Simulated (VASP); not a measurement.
# PtSe2 (Sudovikovite) with PBEsol: from relaxation to properties, part 3 of 5

How well does PBEsol reproduce what experiment finds for PtSe2 (Sudovikovite)? The cell is relaxed first, and properties follow on it. The start is a cell from a database of measured crystal structures.

VASP 6.6.1, plane waves and PAW; the level of theory is named at each step.

So far. Step 3 (Second relaxation): It ends with a largest force of 0.001 eV/Å and a pressure of 0.01 GPa. The volume moved by only 0.05 %, so the volume is settled. Step 4 (Single point with fields (PBEsol)): In this run the pressure is 0.01 GPa, small enough to go on. The relaxed cell has a = 3.762, c = 4.832 Å (conventional setting).

The database entry behind the starting cell has ideal inner coordinates that were not refined, so it need not match the best structure at ambient conditions.

### Step 5. Band structure (PBEsol)

Level of this step: PBEsol; plane waves and PAW (Pt, Se) (VASP).

The mesh alone shows little of the dispersion and can miss band extrema, so KPOINTS_OPT adds a path through the symmetry points after the self-consistent cycle.

Input file INCAR:

```
SYSTEM = PtSe2
PREC = Accurate
ENCUT = 400
EDIFF = 1E-06
NELM = 100
ISMEAR = 0
SIGMA = 0.05
LREAL = .FALSE.
ALGO = Normal
GGA = PS
NBANDS = 24
LASPH = .TRUE.
LORBIT = 11
LWAVE = .FALSE.
LCHARG = .FALSE.
KPAR = 2
```

Input file POSCAR:

```
PtSe2
1.0
    3.7623581480      0.0000000000      0.0000000000
   -1.8811790741      3.2582977344      0.0000000000
    0.0000000000      0.0000000000      4.8320308740
Pt Se
1 2
Direct
    0.0000000000      0.0000000000      0.0000000000
    0.3333333333      0.6666666667      0.2624743904
    0.6666666667      0.3333333333      0.7375256096
```

Input file KPOINTS:

```
Automatic mesh
0
Gamma
8 8 6
0 0 0
```

Input file KPOINTS_OPT:

```
Line mode
16
Line-mode
Reciprocal
  0.00000000   0.00000000   0.00000000 GAMMA
  0.50000000   0.00000000   0.00000000 M

  0.50000000   0.00000000   0.00000000 M
  0.33333333   0.33333333   0.00000000 K

  0.33333333   0.33333333   0.00000000 K
  0.00000000   0.00000000   0.00000000 GAMMA

  0.00000000   0.00000000   0.00000000 GAMMA
  0.00000000   0.00000000   0.50000000 A

  0.00000000   0.00000000   0.50000000 A
  0.50000000   0.00000000   0.50000000 L

  0.50000000   0.00000000   0.50000000 L
  0.33333333   0.33333333   0.50000000 H

  0.33333333   0.33333333   0.50000000 H
  0.00000000   0.00000000   0.50000000 A

  0.50000000   0.00000000   0.50000000 L
  0.50000000   0.00000000   0.00000000 M

  0.33333333   0.33333333   0.00000000 K
  0.33333333   0.33333333   0.50000000 H
```

Potentials, in the order of the species: Pt and Se (PBE family, release 64).

Run with:

```
mpirun -np 2 vasp_std
```

The program printed:

```text
[... set-up lines as in an earlier step ...]
 entering main loop
       N       E                     dE             d eps       ncg     rms          rms(c)
DAV:   1     0.857437798319E+02    0.85744E+02   -0.82431E+03  2448   0.647E+02
DAV:   2    -0.128928111515E+02   -0.98637E+02   -0.93622E+02  2960   0.158E+02
DAV:   3    -0.167079529826E+02   -0.38151E+01   -0.37948E+01  3016   0.298E+01
DAV:   4    -0.167297132358E+02   -0.21760E-01   -0.21759E-01  2752   0.254E+00
DAV:   5    -0.167299845114E+02   -0.27128E-03   -0.27127E-03  3096   0.287E-01    0.127E+01
DAV:   6    -0.161656733866E+02    0.56431E+00   -0.33159E+00  2584   0.139E+01    0.774E+00
DAV:   7    -0.159381932017E+02    0.22748E+00   -0.62748E-01  2504   0.644E+00    0.389E+00
DAV:   8    -0.159124705870E+02    0.25723E-01   -0.41068E-02  3032   0.120E+00    0.707E-01
DAV:   9    -0.159109526709E+02    0.15179E-02   -0.32391E-03  2760   0.420E-01    0.181E-01
DAV:  10    -0.159109637425E+02   -0.11072E-04   -0.63512E-04  2992   0.128E-01    0.348E-02
DAV:  11    -0.159109567602E+02    0.69824E-05   -0.40226E-05  2912   0.421E-02    0.191E-02
DAV:  12    -0.159109571449E+02   -0.38473E-06   -0.27094E-06  2904   0.871E-03
   1 F= -.15910957E+02 E0= -.15910508E+02  d E =-.897483E-03
 Start KPOINTS_OPT (optional k-point list driver)
k-point batch [1-50\144]
       N       E                     dE             ncg
DAV:   1     0.599345090790E+04   -0.15456E+05     2440
DAV:   2     0.105660187854E+04   -0.49368E+04     2968
DAV:   3     0.872038867009E+03   -0.18456E+03     3048
DAV:   4     0.870756581376E+03   -0.12823E+01     2800
DAV:   5     0.870735945681E+03   -0.20636E-01     3112
DAV:   6     0.870735495042E+03   -0.45064E-03     2840
DAV:   7     0.870735484525E+03   -0.10518E-04     3096
DAV:   8     0.870735484248E+03   -0.27684E-06     2032
[...]
k-point batch [101-144\144]
       N       E                     dE             ncg
DAV:   1     0.925104958149E+04   -0.21951E+05     2184
DAV:   2     0.499615791329E+04   -0.42549E+04     2672
DAV:   3     0.484733291369E+04   -0.14882E+03     2648
DAV:   4     0.484634403973E+04   -0.98887E+00     2512
DAV:   5     0.484632801278E+04   -0.16027E-01     2752
DAV:   6     0.484632765807E+04   -0.35471E-03     2584
DAV:   7     0.484632764975E+04   -0.83196E-05     2696
DAV:   8     0.484632764953E+04   -0.22074E-06     1872
```

Elapsed: 26 s, on 2 MPI ranks of Intel Xeon 6975P-C (Granite Rapids), shared host; peak memory 0.42 GiB; 45 s of CPU time.

From OUTCAR (step 5):

```text
   k-points           NKPTS =     50   k-points in BZ     NKDIM =     50   number of bands    NBANDS=     24

   NELECT =      22.0000    total number of electrons

 E-fermi :   6.6300

 k-point     1 :       0.0000    0.0000    0.0000
  band No.  band energies     occupation
    ...
      6       2.7739      2.00000
      7       2.7739      2.00000
      8       4.1518      2.00000
      9       5.6029      2.00000
     10       5.6029      2.00000
     11       7.4032      0.00000
     12       7.7738      0.00000
     13       7.7738      0.00000
     14       9.8547      0.00000
     15      10.6876      0.00000
    ...

  Total        0.0015437      0.0015437     -0.0008106     -0.0000000      0.0000000     -0.0000000
  in kB        0.0417547      0.0417547     -0.0219259     -0.0000000      0.0000000     -0.0000000
  external PRESSURE =       0.0205279 kB  Pullay stress =       0.0000000 kB

 POSITION                                       TOTAL-FORCE (eV/Angst)
 -----------------------------------------------------------------------------------
      0.00000      0.00000      0.00000        -0.000000      0.000000      0.000000
     -0.00000      2.17220      1.26828         0.000000     -0.000000     -0.000554
      1.88118      1.08610      3.56375        -0.000000      0.000000      0.000554
 -----------------------------------------------------------------------------------
    total drift:                               -0.000000      0.000000      0.000000

  FREE ENERGIE OF THE ION-ELECTRON SYSTEM (eV)
  ---------------------------------------------------
  free  energy   TOTEN  =       -15.9109571449 eV

  energy  without entropy=      -15.9100596623  energy(sigma->0) =      -15.91050840

[... 7 parts as in an earlier step ...]

[... 9 further parts left out ...]
```

Spin-orbit coupling is off here; with elements this heavy it splits and shifts levels by tenths of an eV or more.

Numbers from this step:

```yaml
bands: 24
fermi_energy: 6.63 eV
pressure: 0.002053 GPa
```

The electronic bands at the labelled points (eV, zero at the Fermi level; # counts the bands kept):

```tsv
point	#6	#7	#8	#9	#10	#11	#12	#13
Γ	-2.48	-1.03	-1.03	0.77	1.14	1.14	3.22	4.06
0.47 of the way	-3.38	-2.06	-1.84	-1.20	1.55	1.76	4.83	5.97
M	-3.74	-3.37	-3.31	-2.94	0.51	2.52	4.94	6.01
0.53 of the way	-3.46	-3.03	-2.69	-1.60	0.17	1.08	4.26	6.59
K	-3.67	-2.32	-1.74	-1.74	-0.04	-0.04	3.88	7.46
0.47 of the way	-3.42	-2.80	-2.29	-0.40	0.57	1.67	4.80	6.53
Γ	-2.48	-1.03	-1.03	0.77	1.14	1.14	3.22	4.06
0.47 of the way	-2.53	-1.36	-1.36	-0.50	1.68	1.68	3.80	5.25
A	-2.95	-1.69	-1.69	-1.69	2.36	2.36	4.88	6.46
0.47 of the way	-3.26	-1.53	-1.45	-1.11	0.66	1.08	4.30	6.04
L	-3.40	-3.12	-2.69	-1.13	0.68	1.46	4.78	4.88
0.53 of the way	-3.54	-3.44	-2.41	-2.25	1.68	2.12	5.51	5.84
H	-4.35	-3.50	-2.50	-2.50	2.32	2.32	6.58	7.50
0.47 of the way	-3.27	-1.87	-1.74	-1.63	0.29	1.66	5.26	5.83
A	-2.95	-1.69	-1.69	-1.69	2.36	2.36	4.88	6.46
jump to L	-3.40	-3.12	-2.69	-1.13	0.68	1.46	4.78	4.88
0.47 of the way	-3.42	-3.18	-3.16	-2.01	1.45	1.46	4.01	5.18
M	-3.74	-3.37	-3.31	-2.94	0.51	2.52	4.94	6.01
jump to K	-3.67	-2.32	-1.74	-1.74	-0.04	-0.04	3.88	7.46
0.47 of the way	-3.72	-3.11	-2.19	-2.19	1.02	1.02	5.06	7.48
H	-4.35	-3.50	-2.50	-2.50	2.32	2.32	6.58	7.50
```

Of the projections kept (Pt, Se), the largest for each band there; the rest of the weight can lie on other orbitals:

```tsv
point	#6	#7	#8	#9	#10	#11	#12	#13
Γ	Pt 0.86	Se 0.87	Se 0.87	Se 0.99	Se 0.56	Se 0.56	Se 0.56	Se 0.53
M	Se 0.81	Pt 1.00	Pt 0.97	Pt 0.77	Pt 0.61	Se 0.62	Pt 0.57	Se 0.52
K	Pt 0.98	Se 0.77	Pt 0.60	Pt 0.60	Pt 0.64	Pt 0.64	Pt 0.60	Se 0.68
Γ	Pt 0.86	Se 0.87	Se 0.87	Se 0.99	Se 0.56	Se 0.56	Se 0.56	Se 0.53
A	Se 0.99	Pt 0.60	Se 0.91	Se 0.91	Se 0.58	Se 0.58	Pt 0.55	Se 0.55
L	Pt 1.00	Pt 0.93	Se 0.77	Se 0.85	Pt 0.50	Pt 0.52	Se 0.83	Se 0.56
```

There is no gap at this level.

### Step 6. Total and projected DOS (PBEsol)

Here the states are counted by energy and projected on the atoms. The mesh is finer than in the run before.

Edit INCAR of step 5 so:

```diff
@@ -5,3 +5,3 @@
 NELM = 100
-ISMEAR = 0
+ISMEAR = -5
 SIGMA = 0.05
@@ -16 +16,2 @@
 KPAR = 2
+NEDOS = 2001
```

POSCAR is that of step 5.

Input file KPOINTS:

```
Automatic mesh
0
Gamma
12 12 8
0 0 0
```

Run with:

```
mpirun -np 2 vasp_std
```

The program printed:

```text
[... set-up lines as in an earlier step ...]
 entering main loop
       N       E                     dE             d eps       ncg     rms          rms(c)
DAV:   1     0.838041721819E+02    0.83804E+02   -0.82861E+03  6472   0.649E+02
DAV:   2    -0.131045359001E+02   -0.96909E+02   -0.92486E+02  7808   0.158E+02
DAV:   3    -0.167076197505E+02   -0.36031E+01   -0.35837E+01  7856   0.290E+01
DAV:   4    -0.167283266915E+02   -0.20707E-01   -0.20705E-01  7304   0.247E+00
DAV:   5    -0.167285845309E+02   -0.25784E-03   -0.25784E-03  8152   0.279E-01    0.127E+01
DAV:   6    -0.161669074834E+02    0.56168E+00   -0.33625E+00  6880   0.140E+01    0.771E+00
DAV:   7    -0.159309309268E+02    0.23598E+00   -0.63061E-01  6600   0.648E+00    0.385E+00
DAV:   8    -0.159053301965E+02    0.25601E-01   -0.41707E-02  8056   0.124E+00    0.722E-01
DAV:   9    -0.159045149876E+02    0.81521E-03   -0.31097E-03  7320   0.400E-01    0.174E-01
DAV:  10    -0.159045502820E+02   -0.35294E-04   -0.56996E-04  8008   0.122E-01    0.322E-02
DAV:  11    -0.159045828536E+02   -0.32572E-04   -0.28493E-05  7688   0.365E-02    0.176E-02
DAV:  12    -0.159045735464E+02    0.93072E-05   -0.26561E-06  7856   0.856E-03    0.303E-03
DAV:  13    -0.159045731286E+02    0.41781E-06   -0.40559E-07  4552   0.307E-03
   1 F= -.15904573E+02 E0= -.15904573E+02  d E =0.000000E+00
 -----------------------------------------------------------------------------
|                                                                             |
|           W    W    AA    RRRRR   N    N  II  N    N   GGGG   !!!           |
|           W    W   A  A   R    R  NN   N  II  NN   N  G    G  !!!           |
|           W    W  A    A  R    R  N N  N  II  N N  N  G       !!!           |
|           W WW W  AAAAAA  RRRRR   N  N N  II  N  N N  G  GGG   !            |
|           WW  WW  A    A  R   R   N   NN  II  N   NN  G    G                |
|           W    W  A    A  R    R  N    N  II  N    N   GGGG   !!!           |
|                                                                             |
|     Tetrahedron method does not include variations of the Fermi             |
|     occupations, so forces and stress will be inaccurate. We suggest        |
|     using a different smearing scheme ISMEAR = 1 or 2 for metals in         |
|     relaxations.                                                            |
|                                                                             |
 -----------------------------------------------------------------------------
```

Wall time 27 s (2 MPI ranks); peak memory 0.49 GiB; 47 s of CPU time.

OUTCAR, selected parts (step 6):

```text
   k-points           NKPTS =    131   k-points in BZ     NKDIM =    131   number of bands    NBANDS=     24

   NELECT =      22.0000    total number of electrons

 E-fermi :   6.7013

 k-point     1 :       0.0000    0.0000    0.0000
  band No.  band energies     occupation
    ...
      6       2.7644      2.00000
      7       2.7644      2.00000
      8       4.1457      2.00000
      9       5.6056      2.00000
     10       5.6056      2.00000
     11       7.4123     -0.11625
     12       7.7726      0.00000
     13       7.7726      0.00000
     14       9.8570      0.00000
     15      10.6882      0.00000
    ...

  Total       -0.0051410     -0.0051410      0.0567247      0.0000000      0.0000000     -0.0000000
  in kB       -0.1390515     -0.1390515      1.5342712      0.0000000      0.0000000     -0.0000000
  external PRESSURE =       0.4187227 kB  Pullay stress =       0.0000000 kB

 POSITION                                       TOTAL-FORCE (eV/Angst)
 -----------------------------------------------------------------------------------
      0.00000      0.00000      0.00000        -0.000000      0.000000      0.000000
     -0.00000      2.17220      1.26828        -0.000000     -0.000000     -0.023327
      1.88118      1.08610      3.56375         0.000000      0.000000      0.023327
 -----------------------------------------------------------------------------------
    total drift:                               -0.000000      0.000000      0.000000

  FREE ENERGIE OF THE ION-ELECTRON SYSTEM (eV)
  ---------------------------------------------------
  free  energy   TOTEN  =       -15.9045731286 eV

  energy  without entropy=      -15.9045731286  energy(sigma->0) =      -15.90457313

[... 6 parts as in an earlier step ...]

[... 10 further parts left out ...]
```

With tetrahedra the forces and stress of a metal are not exact derivatives of the energy.

Numbers from this step:

* SCF cycles: 13
* irreducible k-points: 131
* free energy (TOTEN): -15.90 eV
* Fermi energy: 6.701 eV
* pressure: 0.04187 GPa
* DOS at the Fermi level: 0.6884 states/eV/cell

The density of states has structure finer than the step of the table below, so its rows give means over 0.5 eV, whole bins alone (the curve runs from -12.0 to 7.89 eV). Peaks (eV: height): total -6.81: 3.14, -5.75: 4.29, -4.39: 4.97, -3.40: 7.47; Pt d -6.21: 2.08, -4.39: 2.84, -3.40: 5.52, 1.45: 0.703; Se p -6.21: 1.02, -5.75: 1.05, -1.96: 1.06, 1.52: 1.04; Pt p -4.39: 0.128, -2.57: 0.184, -1.96: 0.187, 5.84: 0.174; Se s -5.60: 0.109, -4.46: 0.102, -3.33: 0.105, 5.84: 0.0782.

States under -12.0 eV and over 7.9 eV are left out. Table of density of states by energy, zero at the Fermi level; means over each step; values in states/eV/cell:

```tsv
energy (eV)	total	Pt d	Se p	Pt p	Se s	Pt s	Se d
-8.5	0	0	0	0	0	0	0
-8.0	4.5e-4	7.4e-5	1.3e-4	0	4.9e-6	7.4e-5	0
-7.5	0.565	0.0956	0.156	0.00371	0.00779	0.0909	0.00272
-7.0	2.36	0.543	0.655	0.0292	0.0332	0.272	0.0116
-6.5	2.80	0.991	0.756	0.0694	0.0284	0.0953	0.0153
-6.0	3.83	1.83	0.929	0.0650	0.0397	0.0875	0.0312
-5.5	2.46	0.979	0.590	0.0535	0.0744	0.121	0.0225
-5.0	2.00	0.913	0.426	0.0549	0.0388	0.0646	0.0200
-4.5	4.13	2.30	0.742	0.103	0.0760	0.0702	0.0372
-4.0	1.85	1.16	0.265	0.0491	0.0158	0.0174	0.0178
-3.5	4.34	2.97	0.430	0.0672	0.0438	0.163	0.0372
-3.0	2.48	1.16	0.554	0.109	0.0370	0.0760	0.0180
-2.5	2.65	1.11	0.727	0.157	0.0268	0.0239	0.0185
-2.0	2.73	0.885	0.939	0.171	0.0413	0.0179	0.0185
-1.5	2.13	0.465	0.898	0.164	0.0340	0.0132	0.0171
-1.0	0.876	0.173	0.377	0.0635	0.0207	0.00694	0.00913
-0.5	0.550	0.0904	0.258	0.0330	0.0166	0.00569	0.00540
0.0	0.763	0.262	0.239	0.0151	0.0370	0.00382	0.0115
0.5	1.62	0.574	0.496	0.0277	0.0651	0.0130	0.0292
1.0	1.91	0.590	0.704	0.0293	0.0466	0.0140	0.0373
1.5	2.33	0.662	0.979	0.0305	0.0369	0.0187	0.0392
2.0	1.48	0.422	0.687	0.0133	0.0151	0.00530	0.0176
2.5	0.0235	0.00685	0.0112	1.4e-4	1.5e-4	4.0e-5	2.1e-4
3.0	1.6e-4	0	0	1.8e-5	6.0e-6	0	1.2e-5
3.5	0.0234	3.3e-4	0.00113	0.00296	0.00124	9.6e-5	0.00240
4.0	0.463	0.0210	0.0611	0.0207	0.0181	0.0998	0.0456
4.5	1.80	0.102	0.294	0.0855	0.0537	0.371	0.173
5.0	1.72	0.0713	0.294	0.104	0.0638	0.317	0.157
5.5	1.43	0.0633	0.221	0.0937	0.0620	0.162	0.132
6.0	1.40	0.0751	0.176	0.115	0.0523	0.0798	0.142
6.5	0.912	0.0606	0.0839	0.0771	0.0222	0.0156	0.113
7.0	1.35	0.0770	0.115	0.158	0.0429	0.0137	0.180
7.5	1.81	0.0856	0.143	0.220	0.0489	0.0143	0.281
```

The finer mesh and the other smearing move the Fermi level by +0.07 eV from the 8×8×6 run, one measure of the sampling error in the zero of the bands above. Of the states within 0.3 eV of the Fermi level, the largest shares in the PAW spheres are Pt d 33 % and Se p 32 %. The rest lies in smaller channels or between the spheres.

(Continued in part 4 of 5.)

[Lines on the potential files, build, host, timing and source positions are cut from VASP's logs without a mark.]

[Logs are printed without paths, hosts, clocks, repeated set-up lines and the standing remarks that a program may print on its own settings, such as how far it seeks lower states.]

[Hosts, paths, dates, database ids (printed as entryN), source tags and the programs' standing remarks are cut or masked in the printed files.]

[A measured line is paired with the nearest computed mode of its activity, which favours agreement.]

[In band tables of VASP the shares of atoms and orbitals are scaled to a sum of 1 inside the atoms' spheres.]
